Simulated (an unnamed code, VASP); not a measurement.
# GaI2 (R3c): VASP beside the unnamed code, part 2 of 2

Wanted: the spread between two codes on one cell, functional and k mesh. Of the first pair: The structure shown is the start of the unnamed-code relaxation below; VASP solves that cell, so the two are compared at the walk's first step.

VASP 6.6.1 and the unnamed code.

So far: The starting structure; the unnamed code: relaxation, PBEsol; VASP: single point, PBEsol, start cell, pair 1.

## Step 4: Side by side

Known differences besides the potentials themselves: the data sets hold 564 valence electrons in the unnamed code (on its default PAW (the set named soft_2) files) and 324 in VASP; the cutoff is 420 eV in the unnamed code and 400 eV in VASP (PREC = Accurate, projectors in real space); the unnamed code makes its cores anew for this functional, VASP keeps those of its PBE data sets. Total energies have different zeros and are not compared.

Forces on 10 of the 36 atoms, those with the largest forces and the largest differences (eV/Å; atoms numbered as in POSCAR):

```
atom        unnamed x, y, z           VASP x, y, z
 I14   0.104, -0.009, 0.005   0.101, -0.004, 0.004
 I15    0.069, 0.004, 0.021    0.062, 0.003, 0.024
 I17   0.050, 0.082, -0.010   0.048, 0.078, -0.008
 I18    0.038, 0.058, 0.021    0.034, 0.052, 0.024
 I19  -0.060, -0.086, 0.005  -0.054, -0.086, 0.004
 I20  -0.104, -0.009, 0.005  -0.101, -0.004, 0.004
 I26   -0.044, 0.094, 0.005   -0.047, 0.089, 0.004
 I27   -0.069, 0.004, 0.021   -0.062, 0.003, 0.024
 I33   0.060, -0.086, 0.005   0.054, -0.086, 0.004
 I35    0.044, 0.094, 0.005    0.047, 0.089, 0.004
```

The forces differ by 2.9 meV/Å r.m.s., which is 7.0 % of the r.m.s. force of 0.041 eV/Å (both taken over all components).

## Step 5: unnamed code: relaxation, PBEsol

This run makes the geometry at which the two programs are then compared. The cell compared in this pair holds 1368.01 Å³, against 1479.44 Å³ for the pair before.

The structure compared here is the end of the unnamed-code relaxation.

This is the run of step 2 again, met here at its other cell.

## Step 6: VASP: single point, PBEsol, relaxed cell, pair 2

The same cell, functional, mesh and smearing now go to VASP, with its own data sets.

The input, INCAR:

```
SYSTEM = GaI2
PREC = Accurate
ENCUT = 500
EDIFF = 1E-06
NELM = 120
ISMEAR = -1
SIGMA = 0.01
LREAL = Auto
ALGO = Normal
GGA = PS
NBANDS = 188
LORBIT = 11
LWAVE = .FALSE.
LCHARG = .FALSE.
ISIF = 2
LASPH = .TRUE.
GGA_COMPAT = .FALSE.
EFERMI = MIDGAP
KPAR = 4
```

The input, POSCAR:

```
GaI2
1.0
   12.5697918737      7.2571727219      2.4994352671
  -12.5697918737      7.2571727219      2.4994352671
    0.0000000000    -14.5143454439      2.4994352671
Ga I
12 24
Direct
    0.0569030272      0.7501631919      0.8828138894
    0.8973582289      0.7019448340      0.0869504406
    0.5869504406      0.2019448340      0.3973582289
    0.0869504406      0.8973582289      0.7019448340
    0.2501631919      0.5569030272      0.3828138894
    0.3828138894      0.2501631919      0.5569030272
    0.5569030272      0.3828138894      0.2501631919
    0.3973582289      0.5869504406      0.2019448340
    0.8828138894      0.0569030272      0.7501631919
    0.2019448340      0.3973582289      0.5869504406
    0.7501631919      0.8828138894      0.0569030272
    0.7019448340      0.0869504406      0.8973582289
    0.4240877457      0.8404752360      0.7658000480
    0.5669384725      0.9703043158      0.6201306769
    0.5953492211      0.4072187470      0.5075676302
    0.8404752360      0.7658000480      0.4240877457
    0.3983127650      0.6623312095      0.9123513203
    0.0953492211      0.0075676302      0.9072187470
    0.9703043158      0.6201306769      0.5669384725
    0.4703043158      0.0669384725      0.1201306769
    0.2658000480      0.3404752360      0.9240877457
    0.4072187470      0.5075676302      0.5953492211
    0.6623312095      0.9123513203      0.3983127650
    0.4123513203      0.1623312095      0.8983127650
    0.7658000480      0.4240877457      0.8404752360
    0.6201306769      0.5669384725      0.9703043158
    0.9072187470      0.0953492211      0.0075676302
    0.5075676302      0.5953492211      0.4072187470
    0.1623312095      0.8983127650      0.4123513203
    0.9123513203      0.3983127650      0.6623312095
    0.0075676302      0.9072187470      0.0953492211
    0.3404752360      0.9240877457      0.2658000480
    0.1201306769      0.4703043158      0.0669384725
    0.8983127650      0.4123513203      0.1623312095
    0.0669384725      0.1201306769      0.4703043158
    0.9240877457      0.2658000480      0.3404752360
```

The input, KPOINTS:

```
Automatic mesh
0
Gamma
4 4 4
0 0 0
```

Potentials, in the order of the species: Ga_d and I (PBE family, release 64).

On the command line:

```
mpirun -np 4 vasp_std
```

Numbers of over 12 decimals in the logs are rounded to 6 here.

Output:

```text
[banner, memory and clock lines left out]
running    4 mpi-ranks, on    1 nodes
[...]
[... a notice as in an earlier step ...]

 LDA part: xc-table for (Slater+PW92), standard interpolation
 POSCAR, INCAR and KPOINTS ok, starting setup
[...]
entering main loop
       N       E                     dE             d eps       ncg     rms          rms(c)
DAV:   1     0.333947207169E+04    0.33395E+04   -0.12189E+05  4888   0.179E+03
DAV:   2     0.611751583033E+03   -0.27277E+04   -0.26646E+04  5720   0.462E+02
DAV:   3    -0.167360023467E+02   -0.62849E+03   -0.59414E+03  6056   0.190E+02
DAV:   4    -0.952611818561E+02   -0.78525E+02   -0.77538E+02  6792   0.604E+01
[...]
DAV:  15    -0.973255157913E+02   -0.37476E-04   -0.10683E-04  4768   0.209E-02    0.548E-02
DAV:  16    -0.973255185526E+02   -0.27612E-05   -0.34757E-05  6448   0.145E-02    0.452E-02
DAV:  17    -0.973255187288E+02   -0.17627E-06   -0.15914E-06  3664   0.344E-03
   1 F= -.97325519E+02 E0= -.97325519E+02  d E =0.000000E+00
```

OUTCAR, selected parts (step 6):

```text
  Total        0.1907124      0.1907124      0.1552001      0.0000000     -0.0000000      0.0000000
  in kB        0.2233577      0.2233577      0.1817666      0.0000000     -0.0000000      0.0000000
  external PRESSURE =       0.2094940 kB  Pullay stress =       0.0000000 kB

 POSITION                                       TOTAL-FORCE (eV/Angst)
 -----------------------------------------------------------------------------------
     -8.71414     -6.95645      4.22375        -0.002313     -0.000371      0.001641
      2.45631     10.34439      4.21468         0.003519     -0.001890     -0.000131
      4.83944     -0.04225      2.96496         0.003396     -0.002103     -0.000131
    -10.18666     -3.04497      4.21468        -0.000123      0.003993     -0.000131
     -3.85566      0.30073      2.97403         0.002313     -0.000371      0.001641
      1.66739     -3.48946      2.97403        -0.000835      0.002189      0.001641
      2.18826      3.18873      2.97403        -0.001478     -0.001817      0.001641
     -2.38313      4.21220      2.96496         0.000123      0.003993     -0.000131
     10.38153     -4.06844      4.22375         0.001478     -0.001817      0.001641
     -2.45631     -4.16996      2.96496        -0.003519     -0.001890     -0.000131
     -1.66739     11.02489      4.22375         0.000835      0.002189      0.001641
      7.73035     -7.29942      4.21468        -0.003396     -0.002103     -0.000131
     -5.23390     -1.93793      5.07476        -0.002586     -0.003268     -0.003161
     -5.07022      2.15525      5.39222         0.001031      0.005998     -0.002898
[...]
-----------------------------------------------------------------------------------
    total drift:                                0.000000      0.000000     -0.010301

  FREE ENERGIE OF THE ION-ELECTRON SYSTEM (eV)
  ---------------------------------------------------
  free  energy   TOTEN  =       -97.3255187288 eV

  energy  without entropy=      -97.3255187288  energy(sigma->0) =      -97.32551873

[... 1 part as in an earlier step ...]

[... 2 further parts left out ...]
[key lines of the parts left out:]
E-fermi :   3.0253
```

The run ends at a pressure of 0.02 GPa, with forces up to 0.0070 eV/Å.

## Step 7: Comparison

What differs besides the data sets and the points named for the pairs above, as far as they apply: the data sets hold 564 valence electrons in the unnamed code (on its default PAW (the set named soft_2) files) and 324 in VASP; the cutoff is 420 eV in the unnamed code and 500 eV in VASP (PREC = Accurate, projectors in real space); the unnamed code's pressure holds a Pulay correction, VASP's none. Total energies have different zeros and are not compared.

The two programs side by side:

```
              quantity  unnamed  VASP  difference
        pressure (GPa)    0.00   0.02       -0.02
gap on the k mesh (eV)   1.989  1.993      -0.004
```

The largest component of a force difference here is 6 meV/Å. A gap on the mesh is an upper bound, since the band edges may lie between its points.

## Step 8: Summary of results

| Item | Value |
| --- | --- |
| r.m.s. force difference (single point, PBEsol, start cell, pair 1) | 2.9 meV/Å |
| difference in gap on the k mesh (single point, PBEsol, relaxed cell, pair 2) | -0.0036 eV |

The r.m.s. force difference is 2.9 meV/Å (single point, PBEsol, start cell, pair 1), within the 12 meV/Å picked in this series as the mark of a large difference. The data sets hold unlike numbers of valence electrons (564 in the unnamed code and 324 in VASP), so part of the differences may come from the potentials. Such differences can come from data sets, numerical settings and the points named under the comparisons, not from the functional's error against experiment.

[Lines on the potential files, build, host, timing and source positions are cut from VASP's logs without a mark.]

[Logs are printed without paths, hosts, clocks, repeated set-up lines and the standing remarks that a program may print on its own settings, such as how far it seeks lower states.]

[Hosts, paths, dates, database ids (printed as entryN), source tags and the programs' standing remarks are cut or masked in the printed files.]

[VASP runs that did not converge can be left out without a line of their own.]
